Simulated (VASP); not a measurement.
# Co2Cu2C: magnetic orders, part 4 of 5

Is Co2Cu2C a ferromagnet or an antiferromagnet at this level? The cell is invented: it takes the structure of a Materials Project entry for Mn2Co2C (space group 123 there), with some of its atoms replaced by other elements, volume scaled by an estimate. It may not be a known or stable phase.

VASP 6.6.1, plane waves and PAW; the level of theory is named at each step.

Still holding for the runs below: The magnetic state follows from one typed start and may not be the lowest. The k-mesh is coarse for a metal. A U on the itinerant d states of such a compound is hard to justify; it moves the bands at the Fermi level and favours large moments.

So far. Step 2 (Relax in the ferromagnetic state): The run ended after 8 ionic steps, 0.172 eV below its first step, once forces and stress met EDIFFG = -0.02. Step 3 (Magnetic order, start order fm, signs ++++): The largest moment at the end is 1.05 μB, and the moments of the cell sum to 2.00 μB. The relaxed cell has a = 3.593, c = 3.841 Å (conventional setting).

## Step 4: Magnetic order, start order AFM 1, signs +-+-

This step: LDA, DFT+U (Co d 3 eV, Cu d 2 eV), spin-polarised, from moments of both signs; plane waves and PAW (Cu, Co, C); invented cell (VASP 6.6.1).

Input file INCAR:

```
SYSTEM = Co2Cu2C
PREC = Accurate
ENCUT = 480
EDIFF = 1E-06
NELM = 150
ISMEAR = 0
SIGMA = 0.05
LREAL = .FALSE.
ALGO = Normal
GGA = CA
NBANDS = 30
ISPIN = 2
MAGMOM = 0.6 -0.6 2 -2 0
LDAU = .TRUE.
LDAUTYPE = 2
LDAUL = 2 2 -1
LDAUU = 2 3 0
LDAUJ = 0 0 0
LDAUPRINT = 1
LASPH = .TRUE.
LMAXMIX = 4
LORBIT = 11
LWAVE = .FALSE.
LCHARG = .TRUE.
AMIX = 0.2
BMIX = 1E-04
AMIX_MAG = 0.8
BMIX_MAG = 1E-04
```

Input file POSCAR:

```
Co2Cu2C
1.0
    3.5927436800      0.0000000000      0.0000000000
    0.0000000000      3.5927436800      0.0000000000
    0.0000000000      0.0000000000      3.8411341637
Cu Co C
2 2 1
Direct
    0.0000000000      0.0000000000      0.0000000000
    0.5000000000      0.5000000000      0.0000000000
    0.5000000000      0.0000000000      0.5000000000
    0.0000000000      0.5000000000      0.5000000000
    0.5000000000      0.5000000000      0.5000000000
```

Input file KPOINTS:

```
Automatic mesh
0
Gamma
5 5 5
0 0 0
```

The projector-augmented-wave data sets are Cu, Co and C (LDA family, release 64).

Launch:

```
> mpirun -np 1 vasp_std
```

Log:

```text
[... set-up lines as in an earlier step ...]
 entering main loop
       N       E                     dE             d eps       ncg     rms          rms(c)
DAV:   1     0.333284550406E+03    0.33328E+03   -0.18924E+04  3384   0.220E+03
DAV:   2     0.313916206446E+00   -0.33297E+03   -0.31829E+03  3240   0.386E+02
DAV:   3    -0.332950909797E+02   -0.33609E+02   -0.31782E+02  4034   0.157E+02
DAV:   4    -0.346937062313E+02   -0.13986E+01   -0.13832E+01  4428   0.336E+01
DAV:   5    -0.347278948002E+02   -0.34189E-01   -0.34171E-01  4378   0.505E+00    0.297E+01
DAV:   6    -0.280722775622E+02    0.66556E+01   -0.14813E+01  4684   0.852E+01    0.121E+01
DAV:   7    -0.282349647829E+02   -0.16269E+00   -0.35447E+00  4816   0.204E+01    0.775E+00
DAV:   8    -0.282010089920E+02    0.33956E-01   -0.33399E-01  5096   0.156E+01    0.675E+00
DAV:   9    -0.282018387372E+02   -0.82975E-03   -0.41196E-01  4856   0.117E+01    0.566E+00
DAV:  10    -0.281458591397E+02    0.55980E-01   -0.34324E-01  4318   0.118E+01    0.275E+00
DAV:  11    -0.281477840494E+02   -0.19249E-02   -0.13211E-01  5632   0.628E+00    0.108E+00
DAV:  12    -0.281602726625E+02   -0.12489E-01   -0.31774E-02  5370   0.263E+00    0.100E+00
DAV:  13    -0.281634809028E+02   -0.32082E-02   -0.30927E-03  5190   0.522E-01    0.100E+00
DAV:  14    -0.281603487728E+02    0.31321E-02   -0.14146E-03  5124   0.473E-01    0.996E-01
DAV:  15    -0.281674197299E+02   -0.70710E-02   -0.79063E-03  5072   0.134E+00    0.979E-01
DAV:  16    -0.281913045211E+02   -0.23885E-01   -0.12847E-01  5346   0.523E+00    0.780E-01
DAV:  17    -0.282136059335E+02   -0.22301E-01   -0.16565E-01  5784   0.473E+00    0.815E-01
DAV:  18    -0.282169207514E+02   -0.33148E-02   -0.10352E-02  4050   0.106E+00    0.774E-01
DAV:  19    -0.282276299468E+02   -0.10709E-01   -0.87422E-02  5568   0.312E+00    0.716E-01
DAV:  20    -0.282332542320E+02   -0.56243E-02   -0.10908E-02  5654   0.225E+00    0.288E-01
DAV:  21    -0.282341147066E+02   -0.86047E-03   -0.53840E-03  5706   0.958E-01    0.245E-01
DAV:  22    -0.282348635194E+02   -0.74881E-03   -0.31557E-03  5550   0.810E-01    0.162E-01
DAV:  23    -0.282346203066E+02    0.24321E-03   -0.57781E-03  5492   0.115E+00    0.131E-01
DAV:  24    -0.282353708772E+02   -0.75057E-03   -0.28720E-03  5700   0.748E-01    0.671E-02
DAV:  25    -0.282354057608E+02   -0.34884E-04   -0.14216E-04  5142   0.277E-01    0.261E-02
DAV:  26    -0.282353583605E+02    0.47400E-04   -0.41329E-04  5488   0.291E-01    0.494E-02
DAV:  27    -0.282353917249E+02   -0.33364E-04   -0.92319E-05  5034   0.120E-01    0.388E-02
DAV:  28    -0.282354198956E+02   -0.28171E-04   -0.10363E-04  5352   0.152E-01    0.131E-02
DAV:  29    -0.282354251834E+02   -0.52878E-05   -0.24370E-05  5110   0.540E-02    0.443E-03
DAV:  30    -0.282354257232E+02   -0.53989E-06   -0.24257E-06  2178   0.161E-02
   1 F= -.28235426E+02 E0= -.28234928E+02  d E =-.995648E-03  mag=    -0.3110
```

Elapsed: 2.4 min, on 1 MPI rank of AMD EPYC 7R43, shared host; peak memory 0.16 GiB.

From OUTCAR (step 4):

```text
The static configuration has the point symmetry D_4h.

 Found     27 irreducible k-points:

   k-points           NKPTS =     27   k-points in BZ     NKDIM =     27   number of bands    NBANDS=     30

   NELECT =      44.0000    total number of electrons

atom =   1  type =  1  l = 2

 onsite density matrix

spin component  1

  0.9328  0.0000 -0.0000  0.0000 -0.0000
  0.0000  0.9300  0.0000 -0.0000  0.0000
 -0.0000  0.0000  0.9178  0.0000 -0.0102
  0.0000 -0.0000  0.0000  0.9393  0.0000
 -0.0000  0.0000 -0.0102  0.0000  0.9203

spin component  2

  0.9345  0.0000 -0.0000  0.0000 -0.0000
  0.0000  0.9415  0.0000 -0.0000  0.0000
 -0.0000  0.0000  0.9393  0.0000 -0.0079
  0.0000 -0.0000  0.0000  0.9272  0.0000
 -0.0000  0.0000 -0.0079  0.0000  0.9337

 occupancies and eigenvectors

  o =  0.9087  v =  0.0000  0.0000  0.7486  0.0000  0.6631  0.0000  0.0000  0.0000  0.0000  0.0000      0.0000  0.0000  0.0000  0.0000  0.0000  0.0000  0.0000  0.0000  0.0000  0.0000
  o =  0.9272  v =  0.0000  0.0000  0.0000  0.0000  0.0000  0.0000  0.0000  0.0000 -1.0000  0.0000      0.0000  0.0000  0.0000  0.0000  0.0000  0.0000  0.0000  0.0000  0.0000  0.0000
  o =  0.9281  v =  0.0000  0.0000  0.0000  0.0000  0.0000  0.0000  0.0000  0.5781  0.0000  0.8159      0.0000  0.0000  0.0000  0.0000  0.0000  0.0000  0.0000  0.0000  0.0000  0.0000
  o =  0.9294  v =  0.0000 -0.0000  0.6631  0.0000 -0.7486  0.0000  0.0000  0.0000  0.0000  0.0000      0.0000  0.0000  0.0000  0.0000  0.0000  0.0000  0.0000  0.0000  0.0000  0.0000
  o =  0.9300  v =  0.0000 -1.0000 -0.0000  0.0000  0.0000  0.0000  0.0000  0.0000  0.0000  0.0000      0.0000  0.0000  0.0000  0.0000  0.0000  0.0000  0.0000  0.0000  0.0000  0.0000
  o =  0.9328  v =  1.0000  0.0000  0.0000  0.0000  0.0000  0.0000  0.0000  0.0000  0.0000  0.0000      0.0000  0.0000  0.0000  0.0000  0.0000  0.0000  0.0000  0.0000  0.0000  0.0000
  o =  0.9345  v =  0.0000  0.0000  0.0000  0.0000  0.0000  1.0000  0.0000  0.0000  0.0000  0.0000      0.0000  0.0000  0.0000  0.0000  0.0000  0.0000  0.0000  0.0000  0.0000  0.0000
  o =  0.9393  v =  0.0000  0.0000  0.0000 -1.0000  0.0000  0.0000  0.0000  0.0000  0.0000  0.0000      0.0000  0.0000  0.0000  0.0000  0.0000  0.0000  0.0000  0.0000  0.0000  0.0000
  o =  0.9415  v =  0.0000  0.0000  0.0000  0.0000  0.0000  0.0000  1.0000 -0.0000  0.0000  0.0000      0.0000  0.0000  0.0000  0.0000  0.0000  0.0000  0.0000  0.0000  0.0000  0.0000
  o =  0.9449  v =  0.0000  0.0000  0.0000  0.0000  0.0000  0.0000  0.0000  0.8159  0.0000 -0.5781      0.0000  0.0000  0.0000  0.0000  0.0000  0.0000  0.0000  0.0000  0.0000  0.0000

atom =   2  type =  1  l = 2

 onsite density matrix

spin component  1

  0.9394  0.0000  0.0000  0.0000 -0.0000
  0.0000  0.9480  0.0000 -0.0000  0.0000
  0.0000  0.0000  0.8876  0.0000  0.0024
  0.0000 -0.0000  0.0000  0.9267  0.0000
 -0.0000  0.0000  0.0024  0.0000  0.9405

spin component  2

  0.9398  0.0000  0.0000  0.0000 -0.0000
  0.0000  0.9144  0.0000  0.0000  0.0000
  0.0000  0.0000  0.8893  0.0000  0.0022
  0.0000  0.0000  0.0000  0.9504  0.0000
 -0.0000  0.0000  0.0022  0.0000  0.9436

 occupancies and eigenvectors

  o =  0.8875  v =  0.0000 -0.0000 -0.9989 -0.0000  0.0458  0.0000  0.0000  0.0000  0.0000  0.0000      0.0000  0.0000  0.0000  0.0000  0.0000  0.0000  0.0000  0.0000  0.0000  0.0000
  o =  0.8892  v =  0.0000  0.0000  0.0000  0.0000  0.0000  0.0000 -0.0000 -0.9992  0.0000  0.0396      0.0000  0.0000  0.0000  0.0000  0.0000  0.0000  0.0000  0.0000  0.0000  0.0000
  o =  0.9144  v =  0.0000  0.0000  0.0000  0.0000  0.0000  0.0000  1.0000 -0.0000  0.0000  0.0000      0.0000  0.0000  0.0000  0.0000  0.0000  0.0000  0.0000  0.0000  0.0000  0.0000
  o =  0.9267  v =  0.0000 -0.0000  0.0000  1.0000  0.0000  0.0000  0.0000  0.0000  0.0000  0.0000      0.0000  0.0000  0.0000  0.0000  0.0000  0.0000  0.0000  0.0000  0.0000  0.0000
  o =  0.9394  v =  1.0000  0.0000  0.0000  0.0000  0.0000  0.0000  0.0000  0.0000  0.0000  0.0000      0.0000  0.0000  0.0000  0.0000  0.0000  0.0000  0.0000  0.0000  0.0000  0.0000
  o =  0.9398  v =  0.0000  0.0000  0.0000  0.0000  0.0000  1.0000  0.0000  0.0000  0.0000  0.0000      0.0000  0.0000  0.0000  0.0000  0.0000  0.0000  0.0000  0.0000  0.0000  0.0000
  o =  0.9406  v =  0.0000  0.0000 -0.0458  0.0000 -0.9989  0.0000  0.0000  0.0000  0.0000  0.0000      0.0000  0.0000  0.0000  0.0000  0.0000  0.0000  0.0000  0.0000  0.0000  0.0000
  o =  0.9437  v =  0.0000  0.0000  0.0000  0.0000  0.0000  0.0000 -0.0000  0.0396  0.0000  0.9992      0.0000  0.0000  0.0000  0.0000  0.0000  0.0000  0.0000  0.0000  0.0000  0.0000
  o =  0.9480  v =  0.0000  1.0000 -0.0000  0.0000  0.0000  0.0000  0.0000  0.0000  0.0000  0.0000      0.0000  0.0000  0.0000  0.0000  0.0000  0.0000  0.0000  0.0000  0.0000  0.0000
  o =  0.9504  v =  0.0000  0.0000  0.0000  0.0000  0.0000  0.0000  0.0000  0.0000 -1.0000  0.0000      0.0000  0.0000  0.0000  0.0000  0.0000  0.0000  0.0000  0.0000  0.0000  0.0000

atom =   3  type =  2  l = 2

 onsite density matrix

spin component  1

  0.7905  0.0000 -0.0000  0.0000 -0.0000
  0.0000  0.8900  0.0000 -0.0000  0.0000
 -0.0000  0.0000  0.8703  0.0000 -0.0224
  0.0000 -0.0000  0.0000  0.8949  0.0000
 -0.0000  0.0000 -0.0224  0.0000  0.8409

spin component  2

  0.5466  0.0000 -0.0000  0.0000  0.0000
[...]
o =  0.8288  v =  0.0000  0.0000 -0.4747  0.0000 -0.8801  0.0000  0.0000  0.0000  0.0000  0.0000      0.0000  0.0000  0.0000  0.0000  0.0000  0.0000  0.0000  0.0000  0.0000  0.0000
  o =  0.8355  v =  0.0000  0.0000  0.0000  0.0000  0.0000  0.0000  0.0000  0.0000  1.0000  0.0000      0.0000  0.0000  0.0000  0.0000  0.0000  0.0000  0.0000  0.0000  0.0000  0.0000
  o =  0.8823  v =  0.0000 -0.0000  0.8801  0.0000 -0.4747  0.0000  0.0000  0.0000  0.0000  0.0000      0.0000  0.0000  0.0000  0.0000  0.0000  0.0000  0.0000  0.0000  0.0000  0.0000
  o =  0.8900  v =  0.0000  1.0000  0.0000  0.0000 -0.0000  0.0000  0.0000  0.0000  0.0000  0.0000      0.0000  0.0000  0.0000  0.0000  0.0000  0.0000  0.0000  0.0000  0.0000  0.0000
  o =  0.8949  v =  0.0000  0.0000  0.0000  1.0000  0.0000  0.0000  0.0000  0.0000  0.0000  0.0000      0.0000  0.0000  0.0000  0.0000  0.0000  0.0000  0.0000  0.0000  0.0000  0.0000

atom =   4  type =  2  l = 2

 onsite density matrix

spin component  1

  0.6572  0.0000 -0.0000  0.0000 -0.0000
  0.0000  0.8717  0.0000 -0.0000  0.0000
 -0.0000  0.0000  0.2867  0.0000 -0.2486
  0.0000 -0.0000  0.0000  0.7191  0.0000
 -0.0000  0.0000 -0.2486  0.0000  0.6452

spin component  2

  0.7831  0.0000  0.0000  0.0000 -0.0000
  0.0000  0.9182  0.0000  0.0000  0.0000
  0.0000  0.0000  0.9008  0.0000  0.0406
  0.0000  0.0000  0.0000  0.9022  0.0000
 -0.0000  0.0000  0.0406  0.0000  0.8699

 occupancies and eigenvectors

  o =  0.1594  v =  0.0000  0.0000  0.8902  0.0000  0.4556  0.0000  0.0000  0.0000  0.0000  0.0000      0.0000  0.0000  0.0000  0.0000  0.0000  0.0000  0.0000  0.0000  0.0000  0.0000
  o =  0.6572  v =  1.0000  0.0000  0.0000  0.0000  0.0000  0.0000  0.0000  0.0000  0.0000  0.0000      0.0000  0.0000  0.0000  0.0000  0.0000  0.0000  0.0000  0.0000  0.0000  0.0000
  o =  0.7191  v =  0.0000  0.0000  0.0000  1.0000  0.0000  0.0000  0.0000  0.0000  0.0000  0.0000      0.0000  0.0000  0.0000  0.0000  0.0000  0.0000  0.0000  0.0000  0.0000  0.0000
  o =  0.7724  v =  0.0000 -0.0000 -0.4556  0.0000  0.8902  0.0000  0.0000  0.0000  0.0000  0.0000      0.0000  0.0000  0.0000  0.0000  0.0000  0.0000  0.0000  0.0000  0.0000  0.0000
  o =  0.7831  v =  0.0000  0.0000  0.0000  0.0000  0.0000  1.0000  0.0000  0.0000  0.0000  0.0000      0.0000  0.0000  0.0000  0.0000  0.0000  0.0000  0.0000  0.0000  0.0000  0.0000
  o =  0.8419  v =  0.0000  0.0000  0.0000  0.0000  0.0000  0.0000  0.0000 -0.5677  0.0000  0.8232      0.0000  0.0000  0.0000  0.0000  0.0000  0.0000  0.0000  0.0000  0.0000  0.0000
  o =  0.8717  v =  0.0000  1.0000 -0.0000  0.0000  0.0000  0.0000  0.0000  0.0000  0.0000  0.0000      0.0000  0.0000  0.0000  0.0000  0.0000  0.0000  0.0000  0.0000  0.0000  0.0000
  o =  0.9022  v =  0.0000  0.0000  0.0000  0.0000  0.0000  0.0000  0.0000  0.0000  1.0000  0.0000      0.0000  0.0000  0.0000  0.0000  0.0000  0.0000  0.0000  0.0000  0.0000  0.0000
  o =  0.9182  v =  0.0000  0.0000  0.0000  0.0000  0.0000  0.0000 -1.0000  0.0000  0.0000  0.0000      0.0000  0.0000  0.0000  0.0000  0.0000  0.0000  0.0000  0.0000  0.0000  0.0000
  o =  0.9288  v =  0.0000  0.0000  0.0000  0.0000  0.0000  0.0000  0.0000  0.8232  0.0000  0.5677      0.0000  0.0000  0.0000  0.0000  0.0000  0.0000  0.0000  0.0000  0.0000  0.0000

 E-fermi :   8.8180

 spin component 1
 k-point     1 :       0.0000    0.0000    0.0000
  band No.  band energies     occupation
    ...
     19       7.4473      1.00000
     20       7.7728      1.00000
     21       8.0571      1.00000
     22       8.0933      1.00000
     23       8.7301      0.99355
     24       9.4392      0.00000
     25      12.6655      0.00000
     26      14.4512      0.00000
     27      14.8784      0.00000
     28      14.9170      0.00000
    ...

 k-point     2 :       0.2000    0.0000    0.0000
  band No.  band energies     occupation
    ...
     18       7.2166      1.00000
     19       7.5100      1.00000
     20       7.5896      1.00000
     21       8.0465      1.00000
     22       8.7147      0.99826
     23       9.2546      0.00000
     24       9.3497      0.00000
     25      12.8645      0.00000
     26      13.6445      0.00000
     27      14.6991      0.00000
    ...

 k-point     3 :       0.0000    0.2000    0.0000
  band No.  band energies     occupation
    ...
     18       7.3261      1.00000
     19       7.6950      1.00000
     20       7.7910      1.00000
     21       8.0447      1.00000
     22       8.0813      1.00000
     23       8.9934      0.00000
     24       9.3892      0.00000
     25      12.9036      0.00000
     26      13.6922      0.00000
     27      14.7026      0.00000
    ...

 k-point     4 :       0.4000    0.0000    0.0000
  band No.  band energies     occupation
    ...
     17       6.7814      1.00000
     18       6.8743      1.00000
     19       6.9172      1.00000
     20       7.1405      1.00000
     21       8.0306      1.00000
     22       9.1685      0.00000
     23       9.7926      0.00000
     24      10.1451      0.00000
     25      12.4292      0.00000
     26      13.7760      0.00000
    ...

  Total        1.3217812      0.2338922     -1.1929849      0.0000000      0.0000000      0.0000000
  in kB       42.7128161      7.5581296    -38.5508176      0.0000000      0.0000000      0.0000000
  external PRESSURE =       3.9067094 kB  Pullay stress =       0.0000000 kB

  FREE ENERGIE OF THE ION-ELECTRON SYSTEM (eV)
  ---------------------------------------------------
  free  energy   TOTEN  =       -28.2354257232 eV

  energy  without entropy=      -28.2344300750  energy(sigma->0) =      -28.23492790

 total charge
# of ion       s       p       d       tot
------------------------------------------
    1        0.412   0.344   9.295  10.051
    2        0.455   0.528   9.257  10.240
    3        0.469   0.667   7.600   8.736
    4        0.483   0.687   7.516   8.686
    5        0.904   1.600   0.000   2.504
--------------------------------------------------
tot          2.723   3.827  33.668  40.217

 magnetization (x)
# of ion       s       p       d       tot
------------------------------------------
    1       -0.002   0.004  -0.036  -0.034
    2        0.002  -0.001   0.005   0.005
    3        0.016   0.007   0.934   0.957
    4       -0.017  -0.010  -1.195  -1.221
    5        0.001  -0.007   0.000  -0.006
--------------------------------------------------
tot         -0.001  -0.007  -0.292  -0.300

[... 7 parts as in an earlier step ...]

[... 10 further parts left out ...]
```

This step gave:

* electronic cycles: 30
* free energy (TOTEN): -28.24 eV
* energy at zero smearing: -28.23 eV
* Fermi energy: 8.818 eV
* moment of the cell, from the last line of the log: -0.311 μB

Spin moment in the PAW sphere by atom:

| atom | spin moment in the PAW sphere (μB) |
| --- | --- |
| Cu1 | -0.03 |
| Cu2 | 0.01 |
| Co3 | 0.96 |
| Co4 | -1.22 |
| C5 | -0.01 |

Spin density in the ac plane at fractional y = 0.500, with atoms of Cu and Co and C within 0.2 Å of it.

Ten even steps from '_' (-1.7 e/Å³) to '@' (0.0 e/Å³), each cell a mean:
```
@@@@@@@@@@@@@@@@@@@@@@@@@@@@
@@@@@@@@@@@@@@@@@@@@@@@@@@@@
@@@@@@@@@@@@@@@@@@@@@@@@@@@@
%%%%@@@@@@@@@@@@@@@@@@@@@@%%
==**%%@@@@@@@@@@@@@@@@@@%%**
..==%%@@@@@@@@@@@@@@@@@@##--
__--##@@@@@@@@@@@@@@@@@@##::
..==##@@@@@@@@@@@@@@@@@@##--
--++%%@@@@@@@@@@@@@@@@@@%%++
##%%@@@@@@@@@@@@@@@@@@@@@@%%
@@@@@@@@@@@@@@@@@@@@@@@@@@@@
@@@@@@@@@@@@@@@@@@@@@@@@@@@@
@@@@@@@@@@@@@@@@@@@@@@@@@@@@
@@@@@@@@@@@@@@@@@@@@@@@@@@@@
```
Columns run along a (3.6 Å), rows up along c (3.8 Å). Atoms in or near the plane, at fractional coordinates: Cu at (0.50, 0.00), Co at (0.00, 0.50), C at (0.50, 0.50).

Valence density in the ac plane at fractional y = 0.500, with atoms of Cu and Co and C within 0.2 Å of it. It is the smooth field of the valence electrons, not physical close to the nuclei.

Ten even steps from '_' (0 e/Å³) to '@' (16 e/Å³), each cell a mean:
```
__________::++##++::________
__________..::--::__________
____________________________
____________________________
....______________________..
--::..__________________..--
++==::__________________::==
==--..__________________..--
::..______________________..
____________________________
____________________________
____________......__________
__________::++**==..________
__________--##@@**::________
```
Columns run along a (3.6 Å), rows up along c (3.8 Å). Atoms in or near the plane, at fractional coordinates: Cu at (0.50, 0.00), Co at (0.00, 0.50), C at (0.50, 0.50).

The largest moment at the end is 1.22 μB, and the moments of the cell sum to -0.31 μB.

## Step 5: Magnetic order, start order ferri 2, signs ++--

INCAR: that of step 4 with these lines changed.

```diff
@@ -12,3 +12,3 @@
 ISPIN = 2
-MAGMOM = 0.6 -0.6 2 -2 0
+MAGMOM = 0.6 0.6 -2 -2 0
 LDAU = .TRUE.
@@ -23,3 +23,3 @@
 LWAVE = .FALSE.
-LCHARG = .TRUE.
+LCHARG = .FALSE.
 AMIX = 0.2
```

POSCAR is that of step 4.

KPOINTS is that of step 4.

Launch:

```
> mpirun -np 1 vasp_std
```

Log:

```text
[... set-up lines as in an earlier step ...]
 entering main loop
       N       E                     dE             d eps       ncg     rms          rms(c)
DAV:   1     0.332486825638E+03    0.33249E+03   -0.18740E+04  2264   0.218E+03
DAV:   2     0.698336876483E+00   -0.33179E+03   -0.31667E+03  2172   0.387E+02
DAV:   3    -0.333616911127E+02   -0.34060E+02   -0.31937E+02  2638   0.157E+02
DAV:   4    -0.348489951797E+02   -0.14873E+01   -0.14698E+01  3026   0.343E+01
[...]
DAV:  17    -0.283097566101E+02   -0.14008E-04   -0.44102E-05  3580   0.119E-01    0.101E-02
DAV:  18    -0.283097585111E+02   -0.19010E-05   -0.65811E-06  2034   0.274E-02    0.579E-03
DAV:  19    -0.283097587132E+02   -0.20210E-06   -0.84967E-07  1238   0.246E-02
   1 F= -.28309759E+02 E0= -.28308865E+02  d E =-.178728E-02  mag=    -2.0004
```

Elapsed: 59 s, on 1 MPI rank; peak memory 0.14 GiB.

OUTCAR, selected parts (step 5):

```text
  Total        0.0990503      0.0990503      0.0540109      0.0000000      0.0000000     -0.0000000
  in kB        3.2007695      3.2007695      1.7453402      0.0000000      0.0000000     -0.0000000
  external PRESSURE =       2.7156264 kB  Pullay stress =       0.0000000 kB

  FREE ENERGIE OF THE ION-ELECTRON SYSTEM (eV)
  ---------------------------------------------------
  free  energy   TOTEN  =       -28.3097587132 eV

  energy  without entropy=      -28.3079714334  energy(sigma->0) =      -28.30886507

 magnetization (x)
# of ion       s       p       d       tot
------------------------------------------
    1        0.028   0.014  -0.050  -0.008
    2       -0.011   0.006   0.031   0.026
    3        0.004   0.006  -1.059  -1.048
    4        0.004   0.006  -1.059  -1.048
    5        0.003   0.033   0.000   0.036
--------------------------------------------------
tot          0.028   0.065  -2.136  -2.043

[... 3 parts as in an earlier step ...]

[... 1 further part left out ...]
[key lines of the parts left out:]
E-fermi :   8.8665
```

The largest moment at the end is 1.05 μB, and the moments of the cell sum to -2.00 μB.

(Continued in part 5 of 5.)

[Lines on the potential files, build, host, timing and source positions are cut from VASP's logs without a mark.]

[Logs are printed without paths, hosts, clocks, repeated set-up lines and the standing remarks that a program may print on its own settings, such as how far it seeks lower states.]

[Hosts, paths, dates, database ids (printed as entryN), source tags and the programs' standing remarks are cut or masked in the printed files.]

[Runs that stopped without an error message from VASP are left out.]

[In band tables of VASP the shares of atoms and orbitals are scaled to a sum of 1 inside the atoms' spheres.]
